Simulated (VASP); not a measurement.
# CeO2 in VASP: further runs

The runs below take CeO2 through single point, relaxation of the atoms, with PBE.

Everything below comes from runs of VASP 6.6.1. Logs are shortened: lines on timing, memory, paths and dates and some standing lists are left out, and cuts for length are marked.

## (1) The cell of the first run

It takes space group Fm-3m (No. 225, cubic). Conventional cell: a = 5.442 Å, b = 5.442 Å, c = 5.442 Å, α = 90.00°, β = 90.00°, γ = 90.00°. Ce (site symmetry m-3m) has 8 O at 2.36 Å within 3.1 Å. Within 3.1 Å of O (site symmetry -43m) lie 4 Ce at 2.36 Å and 6 O at 2.72 Å.

## (2) Single point, PBE (strain hydro of -0.005)

Input file INCAR:

```
SYSTEM = CeO2
PREC = Accurate
ENCUT = 520
EDIFF = 1E-7
ISMEAR = 0
SIGMA = 0.01
LREAL = .False.
LASPH = .True.
NELM = 100
ALGO = Normal
ISIF = 2
LWAVE = .False.
LCHARG = .False.
GGA = PE
NBANDS = 19
```

Input file KPOINTS:

```
regular mesh
0
Gamma
  6 6 6
  0 0 0
```

Input file POSCAR:

```
CeO2
1.0
    0.0000000000      2.7207871219      2.7207871219
    2.7207871219      0.0000000000      2.7207871219
    2.7207871219      2.7207871219      0.0000000000
Ce O
1 2
Direct
    0.0000000000      0.0000000000      0.0000000000
    0.2500000000      0.2500000000      0.2500000000
    0.7500000000      0.7500000000      0.7500000000
```

Potentials or basis: VASP PAW PBE potentials, release 64 (Ce, O).

Started as:

```
$ cat potpaw_PBE.64/Ce/POTCAR potpaw_PBE.64/O/POTCAR > POTCAR
$ mpirun -np 1 vasp_std > vasp.out
```

OUTCAR:

```text
SYSTEM = CeO2
   PREC = Accurate
   ENCUT = 520
   EDIFF = 1E-7
   ISMEAR = 0
   LREAL = .False.
   LASPH = .True.
   NELM = 100
   ISIF = 2
   GGA = PE

 ion  position               nearest neighbor table
   1  0.000  0.000  0.000-   3 2.36   2 2.36   3 2.36   2 2.36   3 2.36   3 2.36   2 2.36   2 2.36

   2  0.250  0.250  0.250-   1 2.36   1 2.36   1 2.36   1 2.36
   3  0.750  0.750  0.750-   1 2.36   1 2.36   1 2.36   1 2.36

  LATTYP: Found a face centered cubic cell.
 ALAT       =     5.4415742438

  Lattice vectors:

 A1 = (   0.0000000000,   2.7207871219,   2.7207871219)
 A2 = (   2.7207871219,   0.0000000000,   2.7207871219)
 A3 = (   2.7207871219,   2.7207871219,   0.0000000000)

Analysis of symmetry for initial positions (statically):
=====================================================================
 Subroutine PRICEL returns:
 Original cell was already a primitive cell.

 Routine SETGRP: Setting up the symmetry group for a
 face centered cubic supercell.

 Subroutine GETGRP returns: Found 48 space group operations
 (whereof 48 operations were pure point group operations)
 out of a pool of 48 trial point group operations.

The static configuration has the point symmetry O_h .

Analysis of symmetry for dynamics (positions and initial velocities):
=====================================================================
 Subroutine PRICEL returns:
 Original cell was already a primitive cell.

 Routine SETGRP: Setting up the symmetry group for a
 face centered cubic supercell.

 Subroutine GETGRP returns: Found 48 space group operations
 (whereof 48 operations were pure point group operations)
 out of a pool of 48 trial point group operations.

The dynamic configuration has the point symmetry O_h .

 Subroutine INISYM returns: Found 48 space group operations
 (whereof 48 operations are pure point group operations),
 and found     1 'primitive' translations

----------------------------------------------------------------------------------------

                                     Primitive cell

  volume of cell :      40.2822

  direct lattice vectors                    reciprocal lattice vectors
     0.000000000  2.720787122  2.720787122    -0.183770349  0.183770349  0.183770349
     2.720787122  0.000000000  2.720787122     0.183770349 -0.183770349  0.183770349
     2.720787122  2.720787122  0.000000000     0.183770349  0.183770349 -0.183770349

  length of vectors
     3.847774048  3.847774048  3.847774048     0.318299582  0.318299582  0.318299582

  position of ions in fractional coordinates (direct lattice)
     0.000000000  0.000000000  0.000000000
     0.250000000  0.250000000  0.250000000
     0.750000000  0.750000000  0.750000000

  ion indices of the primitive-cell ions
   primitive index   ion index
                 1           1
                 2           2
                 3           3

----------------------------------------------------------------------------------------

 KPOINTS: regular mesh

Automatic generation of k-mesh.
 Grid dimensions read from file:
 generate k-points for:    6    6    6

 Generating k-lattice:

  Cartesian coordinates                     Fractional coordinates (reciprocal lattice)
    -0.030628392  0.030628392  0.030628392     0.166666667  0.000000000  0.000000000
     0.030628392 -0.030628392  0.030628392     0.000000000  0.166666667  0.000000000
     0.030628392  0.030628392 -0.030628392     0.000000000  0.000000000  0.166666667

  Length of vectors
     0.053049930  0.053049930  0.053049930

  Shift w.r.t. Gamma in fractional coordinates (k-lattice)
     0.000000000  0.000000000  0.000000000

 Subroutine IBZKPT returns following result:
 ===========================================

 Found     16 irreducible k-points:

 Following reciprocal coordinates:
            Coordinates               Weight
  0.000000  0.000000  0.000000      1.000000
  0.166667  0.000000  0.000000      8.000000
  0.333333  0.000000  0.000000      8.000000
  0.500000  0.000000  0.000000      4.000000
  0.166667  0.166667  0.000000      6.000000
  0.333333  0.166667  0.000000     24.000000
[... 8 lines left out ...]
 -0.333333  0.333333  0.166667     24.000000
 -0.333333  0.500000  0.166667     12.000000
   k-points           NKPTS =     16   k-points in BZ     NKDIM =     16   number of bands    NBANDS=     19
   number of dos      NEDOS =    301   number of ions     NIONS =      3
   total plane-waves  NPLWV =  27000
   dimension x,y,z NGX =    30 NGY =   30 NGZ =   30
   dimension x,y,z NGXF=    60 NGYF=   60 NGZF=   60
   ions per type =               1   2
   NGX,Y,Z   is equivalent  to a cutoff of  12.96, 12.96, 12.96 a.u.
   NGXF,Y,Z  is equivalent  to a cutoff of  25.92, 25.92, 25.92 a.u.
 SYSTEM =  CeO2
   PREC   = accura    normal or accurate (medium, high low for compatibility)
   ISTART =      0    job   : 0-new  1-cont  2-samecut
   ICHARG =      2    charge: 1-file 2-atom 10-const
   ISPIN  =      1    spin polarized calculation?
   LNONCOLLINEAR =      F non collinear calculations
   LSORBIT =      F    spin-orbit coupling
   LASPH  =      T    aspherical Exc in radial PAW
   ENCUT  =  520.0 eV  38.22 Ry    6.18 a.u.   7.15  7.15  7.15*2*pi/ulx,y,z
   NELM   =    100;   NELMIN=  2; NELMDL= -5     # of ELM steps
   EDIFF  = 0.1E-06   stopping-criterion for ELM
   LREAL  =      F    real-space projection
   EDIFFG = 0.1E-05   stopping-criterion for IOM
   NSW    =      0    number of steps for IOM
   IBRION =     -1    ionic relax: 0-MD 1-quasi-New 2-CG
   NFREE  =      0    steps in history (QN), initial steepest desc. (CG)
   ISIF   =      2    stress and relaxation
   ISYM   =      2    0-nonsym 1-usesym 2-fastsym
   POTIM  = 0.5000    time-step for ionic-motion
   TEBEG  =    0.0;   TEEND  =   0.0 temperature during run
   PSTRESS=    0.0 pullay stress
   NELECT =      24.0000    total number of electrons
   NUPDOWN=      -1.0000    fix difference up-down
   EMIN   =  10.00;   EMAX   =-10.00  energy-range for DOS
   EFERMI =   0.00;   METHOD = LEGACY
   ISMEAR =     0;   SIGMA  =   0.01  broadening in eV -4-tet -1-fermi 0-gaus
   EFERMI_NEDOS =   21; number of points for ismear=-14 and -15
   IALGO  =     38    algorithm
   IMIX   =      4    mixing-type and parameters
     AMIX     =   0.40;   BMIX     =  1.00
     AMIX_MAG =   1.60;   BMIX_MAG =  1.00
  volume/ion in A,a.u.               =      13.43        90.61
  Fermi-wavevector in a.u.,A,eV,Ry     =   1.377550  2.603192 25.819012  1.897644
  Thomas-Fermi vector in A             =   2.502693
   LORBIT       =      0    0 simple, 1 ext, 2 COOP (PROOUT), +10 PAW based schemes
   GGA     = PE    functional components
   LHFCALC =     F    Hartree Fock is set to
   AEXX    =    0.0000 exact exchange contribution
   IVDW    =     0    specifies the selected vdW correction
   LEPSILON=     F    determine dielectric tensor
   LRPA    =     F    only Hartree local field effects (RPA)
 non-spin polarized calculation
 Gauss-broadening in eV      SIGMA  =   0.01
  energy-cutoff  :      520.00
  volume of cell :       40.28
 maximum number of plane-waves:      1106
 NGX is ok and might be reduce to    30
   NGX = 15   NGY = 15   NGZ = 15

 number of electron      23.9999991 magnetization

 Free energy of the ion-electron system (eV)
  ---------------------------------------------------
  ext. energy  EPLUGINS =         0.00000000
  ---------------------------------------------------
  free energy    TOTEN  =       -26.22581804 eV

  energy without entropy =      -26.22581804  energy(sigma->0) =      -26.22581804

 E-fermi :   5.1647     XC(G=0): -11.2344

 val. band max:        5.0591920032   @ k =   0.5000   0.3333   0.1667
 cond. band min:       7.0717878087   @ k =   0.5000   0.0000   0.0000
 fundamental gap:      2.0125958055
 Fermi energy:         5.1647220816

 k-point     1 :       0.0000    0.0000    0.0000
  band No.  band energies     occupation
      1     -27.2803      2.00000
      2     -11.1256      2.00000
      3     -10.1779      2.00000
      4      -9.4451      2.00000
      5      -9.4451      2.00000
      6      -9.4451      2.00000
[... 11 lines left out ...]
     18       8.0305      0.00000
     19       8.0305      0.00000

 k-point     2 :       0.1667    0.0000    0.0000
  band No.  band energies     occupation
      1     -27.2329      2.00000
      2     -11.9040      2.00000
      3     -10.3884      2.00000
      4      -9.5048      2.00000
      5      -9.5048      2.00000
      6      -8.6105      2.00000
[... 11 lines left out ...]
     18       7.8983      0.00000
     19       7.8983      0.00000

 k-point     3 :       0.3333    0.0000    0.0000
  band No.  band energies     occupation
      1     -27.1352      2.00000
      2     -12.8282      2.00000
      3     -10.7893      2.00000
      4      -9.6194      2.00000
      5      -9.6194      2.00000
      6      -7.5161      2.00000
[... 11 lines left out ...]
     18       7.8392      0.00000
     19       7.8392      0.00000

 k-point     4 :       0.5000    0.0000    0.0000
  band No.  band energies     occupation
      1     -27.0847      2.00000
      2     -13.1895      2.00000
      3     -10.9672      2.00000
      4      -9.6745      2.00000
      5      -9.6745      2.00000
      6      -7.0580      2.00000
[... 231 lines left out ...]
     18       7.5907      0.00000
     19       8.0015      0.00000

 k-point    15 :      -0.3333    0.3333    0.1667
  band No.  band energies     occupation
      1     -27.0356      2.00000
      2     -12.8520      2.00000
      3     -12.4258      2.00000
      4      -9.9159      2.00000
      5      -8.0577      2.00000
      6      -7.5772      2.00000
[... 11 lines left out ...]
     18       7.5765      0.00000
     19       8.1513      0.00000

 k-point    16 :      -0.3333    0.5000    0.1667
  band No.  band energies     occupation
      1     -27.0189      2.00000
      2     -13.1533      2.00000
      3     -12.1225      2.00000
      4     -10.0347      2.00000
      5      -8.5580      2.00000
      6      -7.0158      2.00000
[... 11 lines left out ...]
     18       7.6020      0.00000
     19       8.2696      0.00000

------------------------ aborting loop because EDIFF is reached ----------------------------------------

  FORCE on cell =-STRESS in cart. coord.  units (eV):
  Direction    XX          YY          ZZ          XY          YZ          ZX
  --------------------------------------------------------------------------------------
  -------------------------------------------------------------------------------------
  Total        0.5469386      0.5469386      0.5469386     -0.0000000     -0.0000000      0.0000000
  in kB       21.7538170     21.7538170     21.7538170     -0.0000000     -0.0000000      0.0000000
  external PRESSURE =      21.7538170 kB  Pullay stress =       0.0000000 kB

 VOLUME and BASIS-vectors are now :
 -----------------------------------------------------------------------------
  energy-cutoff  :      520.00
  volume of cell :       40.28
      direct lattice vectors                 reciprocal lattice vectors
     0.000000000  2.720787122  2.720787122    -0.183770349  0.183770349  0.183770349
     2.720787122  0.000000000  2.720787122     0.183770349 -0.183770349  0.183770349
     2.720787122  2.720787122  0.000000000     0.183770349  0.183770349 -0.183770349

 POSITION                                       TOTAL-FORCE (eV/Angst)
 -----------------------------------------------------------------------------------
      0.00000      0.00000      0.00000         0.000000      0.000000      0.000000
      1.36039      1.36039      1.36039        -0.000000     -0.000000      0.000000
      4.08118      4.08118      4.08118        -0.000000      0.000000     -0.000000
 -----------------------------------------------------------------------------------
    total drift:                                0.000000     -0.000000      0.000000

  FREE ENERGIE OF THE ION-ELECTRON SYSTEM (eV)
  ---------------------------------------------------
  free  energy   TOTEN  =       -26.2258180398 eV

  energy  without entropy=      -26.2258180398  energy(sigma->0) =      -26.22581804
```

Run time: 14 s. Hardware: 1 thread of Intel Xeon 6975P-C (Granite Rapids), shared host; peak memory 0.17 GiB.

Results:

- Free energy: -26.2258 eV
- Pressure: 2.2 GPa
- Band gap on the k mesh: 2.01 eV, indirect (least direct gap 2.08 eV)

Levels at points of the mesh, in eV from the valence-band top:
```csv
k point,band 9,band 10,band 11,band 12,band 13,band 14,band 15,band 16
"(0.00, 0.00, 0.00)",-3.67,-0.48,-0.48,-0.48,2.33,2.33,2.33,2.56
"(0.50, 0.00, 0.00)",-1.15,-1.08,-0.68,-0.68,2.01,2.19,2.19,2.34
"(0.50, 0.50, 0.00)",-1.08,-0.65,-0.65,-0.49,2.05,2.14,2.14,2.30
```

Caveat: the cell differs from its parent crystal (strain hydro of -0.005); spin-orbit coupling is left out, which moves the levels of the heavy elements; without U or exact exchange the f levels are misplaced, which can shift volumes.

## (3) Single point, PBE (strain trig of +0.005, then relaxed in part)

Input file INCAR:

```
SYSTEM = CeO2
PREC     = Accurate       ! precision mode
ENCUT    = 520            ! plane-wave cutoff, eV
EDIFF    = 1E-6           ! SCF threshold, eV
ISMEAR   = 0              ! smearing method
SIGMA    = 0.01           ! smearing width, eV
LREAL    = .False.        ! projectors in reciprocal space
LASPH    = .True.         ! aspherical terms in the spheres
NELM     = 60             ! most SCF steps
ALGO     = Normal         ! electronic algorithm
ISIF     = 2              ! what is computed and relaxed
LWAVE    = .False.        ! write WAVECAR
LCHARG   = .True.         ! write CHGCAR
GGA      = PE             ! functional
LELF     = .True.         ! ELF
LVHAR    = .True.       
NBANDS   = 19             ! bands
```

Input file KPOINTS:

```
Automatic mesh
0
Gamma
  6 6 6
  0 0 0
```

Input file POSCAR:

```
CeO2
1.0
    0.0273445942      2.7481317161      2.7481317161
    2.7481317161      0.0273445942      2.7481317161
    2.7481317161      2.7481317161      0.0273445942
Ce O
1 2
Direct
    0.0000000000      0.0000000000      0.0000000000
    0.2498719853      0.2498719853      0.2498719853
    0.7501280147      0.7501280147      0.7501280147
```

Potentials or basis: VASP PAW PBE potentials, release 64 (Ce, O).

Started as:

```
$ cat potpaw_PBE.64/Ce/POTCAR potpaw_PBE.64/O/POTCAR > POTCAR
$ mpirun -np 1 vasp_std > vasp.out
```

Run time: 22 s. Hardware: 1 thread of Intel Xeon 6975P-C (Granite Rapids), shared host; peak memory 0.19 GiB.

Results (log left out):

```yaml
Free_energy: -26.2282 eV
Pressure: -0.4 GPa
Band_gap_on_the_k_mesh: 1.95 eV, indirect (least direct gap 2.02 eV)
```

Stress tensor (GPa, compression positive):
```
-0.44 -0.48 -0.48
-0.48 -0.44 -0.48
-0.48 -0.48 -0.44
```

Levels at points of the mesh, in eV from the valence-band top:
| k point | band 8 | band 9 | band 10 | band 11 | band 12 | band 13 | band 14 | band 15 | band 16 | band 17 |
| --- | --- | --- | --- | --- | --- | --- | --- | --- | --- | --- |
| (0.00, 0.00, 0.00) | -3.59 | -3.59 | -0.47 | -0.47 | -0.47 | 2.25 | 2.25 | 2.27 | 2.48 | 2.87 |
| (0.50, 0.00, 0.00) | -2.74 | -1.13 | -1.08 | -0.71 | -0.64 | 1.96 | 2.13 | 2.13 | 2.26 | 2.72 |
| (0.50, 0.50, 0.00) | -1.11 | -1.08 | -0.68 | -0.59 | -0.48 | 1.99 | 2.08 | 2.08 | 2.23 | 2.54 |
| (0.50, 0.50, 0.50) | -2.75 | -1.22 | -1.06 | -0.69 | -0.69 | 1.95 | 2.12 | 2.12 | 2.28 | 2.76 |

Caveat: the cell differs from its parent crystal (strain trig of +0.005, then relaxed in part); spin-orbit coupling is left out, which moves the levels of the heavy elements; without U or exact exchange the f levels are misplaced, which can shift volumes.

## (4) Relaxation of the atoms, PBE (strain trig of +0.005)

Input file INCAR:

```
SYSTEM = CeO2
ALGO = Normal ; EDIFF = 1E-7
EDIFFG = -0.002 ; ENCUT = 520
GGA = PE ; IBRION = 2
ISIF = 2 ; ISMEAR = 0
LASPH = .True. ; LCHARG = .False.
LREAL = .False. ; LWAVE = .False.
NELM = 60 ; NSW = 50
PREC = Accurate ; SIGMA = 0.01
```

Input file KPOINTS:

```
k-points
0
Gamma
  6 6 6
  0 0 0
```

Input file POSCAR:

```
CeO2
1.0
    0.0273445942      2.7481317161      2.7481317161
    2.7481317161      0.0273445942      2.7481317161
    2.7481317161      2.7481317161      0.0273445942
Ce O
1 2
Direct
    0.0000000000      0.0000000000      0.0000000000
    0.2500000000      0.2500000000      0.2500000000
    0.7500000000      0.7500000000      0.7500000000
```

Started as:

```
$ cat potpaw_PBE.64/Ce/POTCAR potpaw_PBE.64/O/POTCAR > POTCAR
$ mpirun -np 1 vasp_std > vasp.out
```

It took 32 s on 1 thread of Intel Xeon 6975P-C (Granite Rapids), shared host; peak memory 0.19 GiB.

The run converged. Its results:

| Quantity | Value |
| --- | --- |
| Free energy | -26.2282 eV |
| Energy gained by relaxing | 0.0 meV/atom |
| Ionic steps | 3 |
| Pressure after relaxing | -0.4 GPa |
| Band gap on the k mesh | 1.95 eV, indirect (least direct gap 2.02 eV) |

Stress tensor (GPa, compression positive):
```
-0.45 -0.48 -0.48
-0.48 -0.45 -0.48
-0.48 -0.48 -0.45
```

Final structure:
```xyz
3
Lattice="0.0273 2.7481 2.7481 2.7481 0.0273 2.7481 2.7481 2.7481 0.0273" Properties=species:S:1:pos:R:3 pbc="T T T"
Ce    0.0000    0.0000    0.0000
O     1.3802    1.3802    1.3802
O     4.1435    4.1435    4.1435
```

Levels at points of the mesh, in eV from the valence-band top:
```
           k point  band 9  band 10  band 11  band 12  band 13  band 14  band 15  band 16
(0.00, 0.00, 0.00)   -3.59    -0.47    -0.47    -0.47     2.25     2.25     2.27     2.48
(0.50, 0.00, 0.00)   -1.13    -1.08    -0.71    -0.64     1.96     2.13     2.13     2.26
(0.50, 0.50, 0.00)   -1.08    -0.68    -0.59    -0.48     1.99     2.08     2.08     2.23
(0.50, 0.50, 0.50)   -1.22    -1.06    -0.69    -0.69     1.95     2.12     2.12     2.28
```

Caveat: the cell differs from its parent crystal (strain trig of +0.005); spin-orbit coupling is left out, which moves the levels of the heavy elements; without U or exact exchange the f levels are misplaced, which can shift volumes. A k mesh can miss the band edges.

## (5) The runs side by side

| task | cell | gap on the mesh (eV) | pressure (GPa) |
| --- | --- | --- | --- |
| single point | a = 3.848 Å, angles 60.0°, 3 atoms | 2.01 | 2.2 |
| single point | a = 3.887 Å, angles 59.3°, 3 atoms | 1.95 | -0.4 |
| relaxation of the atoms | atoms relaxed from a = 3.887 Å, angles 59.3°, 3 atoms | 1.95 | -0.4 |

Alike in all rows: level PBE; potentials or basis VASP PAW PBE potentials, release 64 (Ce, O); no spin polarisation; k mesh 6 × 6 × 6; cutoff (eV) 520; smearing gaussian 0.01 eV.

Caveats: spin-orbit coupling is left out, which moves the levels of the heavy elements; without U or exact exchange the f levels are misplaced, which can shift volumes.

Total energies depend on the potentials used, so only differences within one code and one set of settings carry meaning.
